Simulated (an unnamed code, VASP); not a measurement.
## LiBr: VASP beside the unnamed code

Aim: how closely do two programs agree when they are given the same cell, functional and k mesh? The structure shown is the end of the unnamed-code relaxation below.

Method: plane waves, with VASP 6.6.1 beside it; HSE06, in the unnamed code.

## Step 1: Set-up

Symmetry: Fm-3m, No. 225, cubic system. Conventional cell: a = 5.483 Å, b = 5.483 Å, c = 5.483 Å, α = 90.00°, β = 90.00°, γ = 90.00°. Nearest to Li lie 6 Br at 2.74 Å. Nearest to Br lie 6 Li at 2.74 Å. Farther neighbours and most contacts between anions are not listed.

## Step 2: unnamed code: relaxation, HSE06

The unnamed code runs on its default PAW (the set named soft_2) files.

This run makes the geometry at which the two programs are then compared.

input.yaml

```yaml
crystal:
  lattice:
    - [0.0, 2.7556115914, 2.7556115914]
    - [2.7556115914, 0.0, 2.7556115914]
    - [2.7556115914, 2.7556115914, 0.0]
  atoms:
    - { symbol: Li, position: [0.0, 0.0, 0.0] }
    - { symbol: Br, position: [0.5, 0.5, 0.5] }
kpoints:
  mp_grid: { grid: [4, 4, 4] }
hamiltonian:
  xc: hse06
scf:
  occupations: { method: fixed }
output:
  forces: true
  stress: true
  eigenvalues: true
relax:
  adjacent_minimum: "off"
  f_tol: 0.001
  max_steps: 60
  cell: { stress_tol: 0.01 }
```

On the command line:

```
$ dft run input.yaml --threads 4 --pin off --max-ram 15360MiB --backend cpu --events-out ev --progress --plain --runs-dir out
```

Numbers of over 12 decimals in the logs are rounded to 6 here.

Output:

```text
Engine: dft, x86_64-unknown-linux-gnu
Pseudopotentials: kind: paw
Pseudopotential: Li, paw, valence charge 3, recommended cutoff 420 eV (normal), Li.paw
Pseudopotential: Br, paw, valence charge 7, recommended cutoff 420 eV (normal), Br.paw
Functional definition: HSE06
  parameter a = 0.25
  parameter omega = 0.11/bohr
  exchange = pbe_x - a*pbe_x_sr(omega) + a*exact_x_sr(omega)
  correlation = pbe_c
davidson cushion auto → on  (no smearing: the cushion is to keep the highest requested band from converging to the state above it; pin scf.eigensolver.cushion to override)
Crystal: 2 atoms, lattice volume = 41.849 Å³
Basis set: ecut = 420 eV, 869 PW (Γ), exchange–correlation on 54×54×54 points (8 copies of the dense FFT grid, shifted against one another)
Bands: 9, of which v1, the nominal top of the filled ones, is band 5 counted from 1 (4 counted from 0)
Symmetry: 48 space group operations
Space group: Fm-3m (ITA 225), of the structure as read, at distance tolerance 3.5e-5 Å
k-points: 8 of 64
Non-local potential: Li, projectors of the file, l = 0: 3, l = 1: 2, l = 2: 1
Non-local potential: Br, projectors of the file, l = 0: 2, l = 1: 2, l = 2: 2
PAW form: soft (Blöchl's): semilocal exchange-correlation on the pseudo side does not see the compensation charge
PAW frozen core: Br, regenerated for the run's functional, and the local potential with it (the file was generated under x = pbe(κ = 0.804, μ = 0.219515), c = pbe(β = 0.066725))
PAW one-centre angular grid: Li, 110 points (default); XC on 96 Gauss nodes
PAW one-centre angular grid: Br, 110 points (default); XC on 64 Gauss nodes
Initial density: superposition of atomic densities (neutral atoms: chi_scale 0, normalization atom), corrected by the library's trained network
Initial wavefunctions: pseudopotential atomic-orbital guess
Functional: x = pbe(κ = 0.804, μ = 0.219515), c = pbe(β = 0.066725), warm-up for x = pbe(κ = 0.804, μ = 0.219515) + 0.25 (exact − pbe) at short range (hse, ω = 0.207870 Å⁻¹), c = pbe(β = 0.066725); HSE06 as pw.x's `hse` composes it (authors' and Libxc's form: `xc: wpbeh`)
SCF iter   1: F=—  HF=-2990.944283 eV  |F-HF|=—  |Δ(HF+E_count)|=         —  Δρ=1.47e-3  dr2=1.26e-3  ethr=1.77e-3  ⟨swp⟩=2.0  Hψ=568  notcnv=0
preconditioner: auto → none  [insulator: Δε(μ)=4.889 eV  Ē_g=12.845 eV  n_scr=8 (ndim 8)  ℏωp=16.2 eV  f_vac=0.000]
iter 2 solved again at ethr=1.10e-7 eV; its pass at ethr=1.26e-5 eV (dr2=1.10e-5 eV) is discarded
SCF iter   2: F=-2990.943717 eV  HF=-2990.943733 eV  |F-HF|=1.59e-5  |Δ(HF+E_count)|=   5.50e-4  Δρ=2.00e-4  dr2=9.07e-6  ethr=1.10e-7  ⟨swp⟩=3.9  Hψ=434  notcnv=0
eigensolver tolerance schedule: the retry pair's looser diagonalisation over-reported the residual by 0.22 of it (diagonalisation noise at 0.22 of the residual, at the tolerance the schedule requests for it); recorded, not acted on — ethr = c·dr2/N_el stays at c = 1.0e-1
SCF 1 stopped early in 2 iterations: F = -2990.943717 eV  dr2 = 9.07e-6
  greatest PAW one-centre occupation: 1.000 electrons in one spin orbital (limit 2), on the Li atom at site 0 (counted from 0), in its partial waves of l = 0
Initial density: handed on by an earlier stage of this run
Initial wavefunctions: those handed on with the density
Functional: x = pbe(κ = 0.804, μ = 0.219515) + 0.25 (exact − pbe) at short range (hse, ω = 0.207870 Å⁻¹), c = pbe(β = 0.066725); HSE06 as pw.x's `hse` composes it (authors' and Libxc's form: `xc: wpbeh`)
Exchange kernel: α = 0.2500, screened, ω = 0.2079 Å⁻¹, Wigner–Seitz truncation, v(0) = 1022.9470 eV·Å³, q-mesh 4×4×4, nearest image of the exchange supercell L = 15.59 Å, pair-density grid 15×15×15, without the augmentation charges, whose exchange is taken in its separable form by FFT convolution over the k-point mesh (sized by the pseudopotential files, 24×24×24 at the most), smooth part of the exact exchange by density-matrix convolution
Frozen-core exchange: fock
SCF iter   1: F=—  HF=-2993.036071 eV  |F-HF|=—  |Δ(HF+E_count)|=         —  Δρ=3.29e-3  dr2=2.97e-3  ethr=9.07e-7  ⟨swp⟩=6.6  Hψ=394  notcnv=0
preconditioner: auto → none  [insulator: Δε(μ)=6.114 eV  Ē_g=14.533 eV  n_scr=8 (ndim 8)  ℏωp=16.2 eV  f_vac=0.000]
SCF iter   2: F=—  HF=-2993.035126 eV  |F-HF|=—  |Δ(HF+E_count)|=   9.45e-4  Δρ=1.54e-3  dr2=6.81e-4  ethr=9.07e-7  ⟨swp⟩=3.0  Hψ=247  notcnv=0
SCF iter   3: F=—  HF=-2993.036314 eV  |F-HF|=—  |Δ(HF+E_count)|=   1.19e-3  Δρ=3.16e-4  dr2=7.25e-5  ethr=9.07e-7  ⟨swp⟩=3.0  Hψ=236  notcnv=0
SCF iter   4: F=—  HF=-2993.036296 eV  |F-HF|=—  |Δ(HF+E_count)|=   1.85e-5  Δρ=7.01e-5  dr2=1.92e-6  ethr=6.35e-7  ⟨swp⟩=3.0  Hψ=200  notcnv=0
SCF iter   5: F=-2993.036296 eV  HF=-2993.036296 eV  |F-HF|=4.70e-7  |Δ(HF+E_count)|=   3.59e-7  Δρ=1.69e-5  dr2=7.57e-7  ethr=1.20e-8  ⟨swp⟩=3.0  Hψ=213  notcnv=0
[...]
hybrid outer 1: dexx = +2.312e-3 eV, tail = 7.74e-6 eV
[...]
Exchange kernel: α = 0.2500, screened, ω = 0.2079 Å⁻¹, Wigner–Seitz truncation, v(0) = 1022.0977 eV·Å³, q-mesh 4×4×4, nearest image of the exchange supercell L = 15.51 Å, pair-density grid 15×15×15, without the augmentation charges, whose exchange is taken in its separable form by FFT convolution over the k-point mesh (sized by the pseudopotential files, 24×24×24 at the most), smooth part of the exact exchange by density-matrix convolution
Frozen-core exchange: fock
iter 1 solved again at ethr=2.27e-10 eV; its pass at ethr=1.00e-1 eV (dr2=2.27e-8 eV) is discarded
SCF iter   1: F=—  HF=-2993.037340 eV  |F-HF|=—  |Δ(HF+E_count)|=         —  Δρ=2.35e-5  dr2=3.26e-8  ethr=2.27e-10  ⟨swp⟩=10.4  Hψ=698  notcnv=0
preconditioner: auto → none  [insulator: Δε(μ)=6.647 eV  Ē_g=14.962 eV  n_scr=8 (ndim 8)  ℏωp=16.4 eV  f_vac=0.000]
SCF iter   2: F=—  HF=-2993.037340 eV  |F-HF|=—  |Δ(HF+E_count)|=   1.25e-7  Δρ=1.19e-5  dr2=1.04e-8  ethr=2.27e-10  ⟨swp⟩=3.0  Hψ=211  notcnv=0
iter 3 solved again at ethr=1.00e-12 eV; its pass at ethr=7.42e-11 eV (dr2=2.72e-11 eV) is discarded
SCF iter   3: F=—  HF=-2993.037340 eV  |F-HF|=—  |Δ(HF+E_count)|=   4.60e-8  Δρ=4.40e-7  dr2=7.02e-10  ethr=1.00e-12  ⟨swp⟩=4.0  Hψ=433  notcnv=0
SCF iter   4: F=—  HF=-2993.037340 eV  |F-HF|=—  |Δ(HF+E_count)|=   3.09e-8  Δρ=5.54e-7  dr2=3.51e-11  ethr=1.00e-12  ⟨swp⟩=11.2  Hψ=467  notcnv=0
SCF iter   5: F=-2993.037340 eV  HF=-2993.037340 eV  |F-HF|=3.42e-10  |Δ(HF+E_count)|=  2.03e-10  Δρ=1.99e-7  dr2=1.00e-11  ethr=1.00e-12  ⟨swp⟩=3.0  Hψ=206  notcnv=0
SCF 8 stopped early in 5 iterations: F = -2993.037340 eV  dr2 = 1.00e-11
hybrid outer 1: dexx = +3.497e-8 eV, tail = 1.14e-10 eV
Exchange kernel: α = 0.2500, screened, ω = 0.2079 Å⁻¹, Wigner–Seitz truncation, v(0) = 1022.0977 eV·Å³, q-mesh 4×4×4, nearest image of the exchange supercell L = 15.51 Å, pair-density grid 15×15×15, without the augmentation charges, whose exchange is taken in its separable form by FFT convolution over the k-point mesh (sized by the pseudopotential files, 24×24×24 at the most), smooth part of the exact exchange by density-matrix convolution
Frozen-core exchange: fock
SCF iter   1: F=—  HF=-2993.037340 eV  |F-HF|=—  |Δ(HF+E_count)|=         —  Δρ=1.26e-7  dr2=2.28e-12  ethr=5.68e-12  ⟨swp⟩=8.5  Hψ=359  notcnv=0
SCF iter   2: F=-2993.037340 eV  HF=-2993.037340 eV  |F-HF|=0.00e0  |Δ(HF+E_count)|=  1.36e-12  Δρ=6.86e-8  dr2=5.87e-13  ethr=1.00e-12  ⟨swp⟩=2.2  Hψ=178  notcnv=0
SCF 9 converged in 2 iterations: F = -2993.037340 eV  dr2 = 5.87e-13
  Residual-converged pass: ⟨swp⟩=4.4  Hψ=223  notcnv=0  max |occ|·‖R‖ = 8.2e-9 eV (tolerance 1.0e-8 eV)  dr2=6.18e-13  dr2_onsite=1.42e-13  max |Δocc| = 0.0e0
hybrid outer 2: dexx = +1.272e-12 eV, tail = 1.46e-12 eV, Δε = 6.60e-6 eV (about 8.52e-7 eV left of the loop's levels)
relax step   3: F+E_penalty+E_count = -2993.03734017 eV  Δ(F+E_penalty+E_count) = +2.247e-4 eV  max|allowed force component| = 1.972e-31 eV/Å  Δτ_max = 0.0000 Å  P = +0.002 GPa  Ω = 41.202 Å³  stress off target by 2.07e-3 GPa  SCF on the basis re-selected at this cell (its energy is not comparable with the rows above)  (7 SCF iters)
basis re-selected at this cell: Δ(F+E_penalty+E_count) = +2.247e-4 eV, ΔP = +0.001 GPa vs the last step (what re-selecting the basis moved, of the pressure what is left beyond the Pulay correction that the steps carried, after the strain that the cell walked since its last selection, with what the two solves' SCF thresholds leave and, on support functions, any second-order correction that the steps lacked; it is no m [...]
hybrid SCF converged: 2 outer / 7 inner (+0 warm-up), last move |dexx| = 1.27e-12 eV, tail = 1.46e-12 eV
Stability not checked: this state was not tested for a lower state beside it, because the functional holds exact exchange (a hybrid, or Hartree-Fock), whose exchange loop this test does not read (fock_operator; see scf.lower_state_search)
Free energy (F): -2993.037340 eV
Frozen-core exchange: fock
Harris-Foulkes:  -2993.037340 eV  (|F-HF|=0.00e0)
Internal energy: -2993.037340 eV  (E = F + TS)
E sigma→0 (E₀):  -2993.037340 eV
Fermi energy:    1.312529 eV
--- Per-component energies (eV) ---
  E_band       = -118.143034
  E_kinetic    = 155.593553
  E_local      = -309.703964  (includes V_loc(G=0)·N_el)
  E_nonlocal   = 36.770578
  E_hartree    = 79.519055
  E_xc         = -217.794089
  E_vxc        = -95.268412  (∫ρ·V_xc dr)
  E_exx        = -24.732944  (= α·E_x^exact, valence–valence)
  E_paw        = -2303.015751  (= ΣΔE_a)
  E_vpaw       = -15.107019  (= ΣTr[D̂ρ^β])
  E_aug_tail   = 0.000010  (compensation charges beyond the density's cutoff)
  E_ewald      = -409.310571
  E_core_change = -0.363218  (= ΣΔE_core)
  E_smearing   = -0.000000  (= −TS)
  E_closure    = 0.000000  (closes the sum)
  Σ components = -2993.037340   (vs F -2993.037340, Δ=4.55e-13)
--- Forces (eV/Å), atoms counted from 1 ---
  atom   1  Li     0.00000000     0.00000000     0.00000000
  atom   2  Br     0.00000000     0.00000000     0.00000000
  max |Σ_I F_I| component: 1.71e-30 eV/Å
--- Stress (GPa, compression-positive) ---
        0.002073      -0.000000      -0.000000
       -0.000000       0.002073       0.000000
       -0.000000      -0.000000       0.002073
  P = ⅓ Tr σ = 0.0021 GPa (0.021 kbar)
--- Band table (eV; the first three rows and the last of 8) ---
  k-point 0: bands = ["-45.9761", "-13.2935", "1.3125", "1.3125", "1.3125", "7.5210", "13.1340", "13.1340", "13.1340"]
  k-point 1: bands = ["-45.9755", "-13.0356", "-0.4993", "1.1581", "1.1581", "8.5445", "11.8576", "11.8576", "12.4301"]
  k-point 2: bands = ["-45.9749", "-12.7477", "-1.8489", "1.0185", "1.0185", "8.1304", "10.7141", "10.7141", "14.7048"]
  k-point 7: bands = ["-45.9742", "-12.5325", "-1.0204", "-1.0204", "0.0711", "10.6381", "11.2600", "12.0949", "12.0949"]
--- Relaxed structure (2 steps of the walk, 2 accepted, 1 SCFs on fresh bases) ---
  F+E_penalty+E_count = -2993.03734017 eV   max|allowed force component| = 1.972e-31 eV/Å   (the final SCF, on the basis selected at the relaxed cell)
  cell:  # Å, volume = 41.2020 Å³
    - [0, 2.741339, 2.741339]
    - [2.741339, 0, 2.741339]
    - [2.741339, 2.741339, 0]
  atoms:
    - { symbol: Li, position: [0, 0, 0] }
    - { symbol: Br, position: [0.5, 0.5, 0.5] }
```

The job ended after 4.8 s (4 threads of Intel Xeon 6975P-C (Granite Rapids), shared host; peak memory 0.59 GiB).

## Step 3: VASP: single point, HSE06

The same cell, functional and mesh now go to VASP, with its own data sets.

Lines of VASP's logs that name or quote its potential files are left out.

The run reads the wave functions of an earlier VASP run, which isn't shown here.

INCAR

```
SYSTEM = LiBr
PREC = Accurate
ENCUT = 650
EDIFF = 1E-06
NELM = 100
ISMEAR = 0
SIGMA = 0.01
LREAL = .FALSE.
ALGO = Normal
LHFCALC = .TRUE.
AEXX = 0.25
GGA = PE
HFSCREEN = 0.208
LASPH = .TRUE.
NBANDS = 11
PRECFOCK = Fast
LORBIT = 11
LWAVE = .FALSE.
LCHARG = .FALSE.
KPAR = 4
ISIF = 2
```

POSCAR

```
LiBr
1.0
    0.0000000000      2.7413393850      2.7413393850
    2.7413393850      0.0000000000      2.7413393850
    2.7413393850      2.7413393850      0.0000000000
Li Br
1 1
Direct
    0.0000000000      0.0000000000      0.0000000000
    0.5000000000      0.5000000000      0.5000000000
```

KPOINTS

```
Automatic mesh
0
Gamma
4 4 4
0 0 0
```

PAW data sets: Li_sv and Br (PBE family, release 64).

On the command line:

```
$ mpirun -np 4 vasp_std
```

Output:

```text
[banner, memory and clock lines left out]
running    4 mpi-ranks, on    1 nodes
 distrk:  each k-point on    1 cores,    4 groups
 distr:  one band on    1 cores,    1 groups

 POSCAR found type information on POSCAR LiBr
 POSCAR found :  2 types and       2 ions
 LDA part: xc-table for (Slater+PW92), standard interpolation
 found WAVECAR, reading the header
 POSCAR, INCAR and KPOINTS ok, starting setup
 FFT: planning ... GRIDC
 FFT: planning ... GRID_SOFT
 FFT: planning ... GRID
 reading WAVECAR
 the WAVECAR file was read successfully
 initial charge from wavefunction
 entering main loop
       N       E                     dE             d eps       ncg     rms          rms(c)
DAV:   1    -0.759274889706E+01   -0.75927E+01   -0.14921E-01   176   0.319E+00    0.431E-01
DAV:   2    -0.759406318002E+01   -0.13143E-02   -0.47287E-03   224   0.605E-01    0.305E-01
DAV:   3    -0.759386421093E+01    0.19897E-03   -0.15739E-04   194   0.110E-01    0.182E-01
DAV:   4    -0.759379312846E+01    0.71082E-04   -0.38753E-05   196   0.452E-02    0.108E-01
DAV:   5    -0.759377240623E+01    0.20722E-04   -0.14470E-05   231   0.284E-02    0.646E-02
DAV:   6    -0.759376585619E+01    0.65500E-05   -0.37993E-06   196   0.163E-02    0.379E-02
DAV:   7    -0.759376392723E+01    0.19290E-05   -0.14966E-06   182   0.108E-02    0.221E-02
DAV:   8    -0.759376351442E+01    0.41281E-06   -0.48096E-07   123   0.656E-03
   1 F= -.75937635E+01 E0= -.75937635E+01  d E =-.639590-132
```

From OUTCAR (step 3):

```text
ion  position               nearest neighbor table
   1  0.000  0.000  0.000-
   2  0.500  0.500  0.500-

  LATTYP: Found a face centered cubic cell.
 ALAT       =     5.4826787700

 Subroutine GETGRP returns: Found 48 space group operations
 (whereof 48 operations were pure point group operations)

The static configuration has the point symmetry O_h .

 Found      8 irreducible k-points:

   k-points           NKPTS =      8   k-points in BZ     NKDIM =     64   number of bands    NBANDS=     11

   dimension x,y,z NGX =    32 NGY =   32 NGZ =   32
   dimension x,y,z NGXF=    64 NGYF=   64 NGZF=   64

   ENCUT  =  650.0 eV  47.77 Ry    6.91 a.u.   8.06  8.06  8.06*2*pi/ulx,y,z

   NELECT =      10.0000    total number of electrons

 k-points in reciprocal lattice and weights: Automatic mesh
   0.00000000  0.00000000  0.00000000       0.016
   0.25000000  0.00000000  0.00000000       0.125
   0.50000000  0.00000000  0.00000000       0.062
   0.25000000  0.25000000  0.00000000       0.094
   0.50000000  0.25000000  0.00000000       0.375
  -0.25000000  0.25000000  0.00000000       0.188
   0.50000000  0.50000000  0.00000000       0.047
  -0.25000000  0.50000000  0.25000000       0.094

  exchange ACFDT corr.  =         0.00000000  see jH, gK, PRB 81, 115126

 average (electrostatic) potential at core
       1 -57.5510       2 -59.7718

 E-fermi :  -0.2776

 k-point     1 :       0.0000    0.0000    0.0000
  band No.  band energies     occupation
      1     -47.7370      2.00000
      2     -15.0670      2.00000
      3      -0.4496      2.00000
      4      -0.4496      2.00000
      5      -0.4496      2.00000
      6       5.7541      0.00000
      7      11.3675      0.00000
      8      11.3675      0.00000
      9      11.3675      0.00000
     10      13.3424      0.00000
    ...

 k-point     2 :       0.2500    0.0000    0.0000
  band No.  band energies     occupation
      1     -47.7367      2.00000
      2     -14.8102      2.00000
      3      -2.2591      2.00000
      4      -0.6040      2.00000
      5      -0.6040      2.00000
      6       6.7784      0.00000
      7      10.0950      0.00000
      8      10.0950      0.00000
      9      10.6728      0.00000
     10      13.3291      0.00000
    ...

 k-point     3 :       0.5000    0.0000    0.0000
  band No.  band energies     occupation
      1     -47.7360      2.00000
      2     -14.5237      2.00000
      3      -3.6061      2.00000
      4      -0.7434      2.00000
      5      -0.7434      2.00000
      6       6.3672      0.00000
      7       8.9540      0.00000
      8       8.9541      0.00000
      9      12.9657      0.00000
     10      15.0382      0.00000
    ...

  Total       -0.0293495     -0.0293495     -0.0293495      0.0000000      0.0000000      0.0000000
  in kB       -1.1412831     -1.1412831     -1.1412831      0.0000000      0.0000000      0.0000000
  external PRESSURE =      -1.1412831 kB  Pullay stress =       0.0000000 kB

  energy-cutoff  :      650.00
  volume of cell :       41.20
      direct lattice vectors                 reciprocal lattice vectors
     0.000000000  2.741339385  2.741339385    -0.182392593  0.182392593  0.182392593
     2.741339385  0.000000000  2.741339385     0.182392593 -0.182392593  0.182392593
     2.741339385  2.741339385  0.000000000     0.182392593  0.182392593 -0.182392593

 POSITION                                       TOTAL-FORCE (eV/Angst)
 -----------------------------------------------------------------------------------
      0.00000      0.00000      0.00000        -0.000000      0.000000      0.000000
      2.74134      2.74134      2.74134         0.000000     -0.000000      0.000000
 -----------------------------------------------------------------------------------
    total drift:                               -0.000000     -0.000000     -0.000000

  FREE ENERGIE OF THE ION-ELECTRON SYSTEM (eV)
  ---------------------------------------------------
  free  energy   TOTEN  =        -7.5937635144 eV

  energy  without entropy=       -7.5937635144  energy(sigma->0) =       -7.59376351

 total charge
# of ion       s       p       d       tot
------------------------------------------
    1        2.004   0.033   0.000   2.037
    2        1.596   3.353   0.004   4.953
--------------------------------------------------
tot          3.599   3.386   0.004   6.989

[... 3 further parts left out ...]
```

The run ends at a pressure of -0.11 GPa.

## Step 4: Differences

Known differences besides the potentials themselves: exact exchange at q = 0 is treated differently, which shows on coarse meshes; VASP keeps PBE cores, the unnamed code makes them for the functional; fixed occupations in the unnamed code, narrow Gaussian smearing in VASP; the cutoff is 420 eV in the unnamed code and 650 eV in VASP; the unnamed code's pressure holds a Pulay correction, VASP's none; VASP takes a coarser grid for exact exchange (PRECFOCK = Fast). Total energies have different zeros and are not compared.

Compared:

```csv
quantity,unnamed code,VASP,difference
pressure (GPa),0.00,-0.11,+0.12
gap on the k mesh (eV),6.208,6.204,+0.005
```

A gap on the mesh is an upper bound, since the band edges may lie between its points.

## Step 5: Summary of results

- difference in gap on the k mesh (single point, HSE06): 0.0047 eV

In words: The difference in gap on the k mesh is 0.0047 eV (single point, HSE06), within the 0.08 eV picked in this series as the mark of a large difference. 1 further pair of this series is not shown here. How closely two codes agree says nothing of how well the functional describes the real material.

[Lines on the potential files, build, host, timing and source positions are cut from VASP's logs without a mark.]

[Logs are printed without paths, hosts, clocks, repeated set-up lines and the standing remarks that a program may print on its own settings, such as how far it seeks lower states.]

[Hosts, paths, dates, database ids (printed as entryN), source tags and the programs' standing remarks are cut or masked in the printed files.]

[VASP runs that did not converge can be left out without a line of their own.]
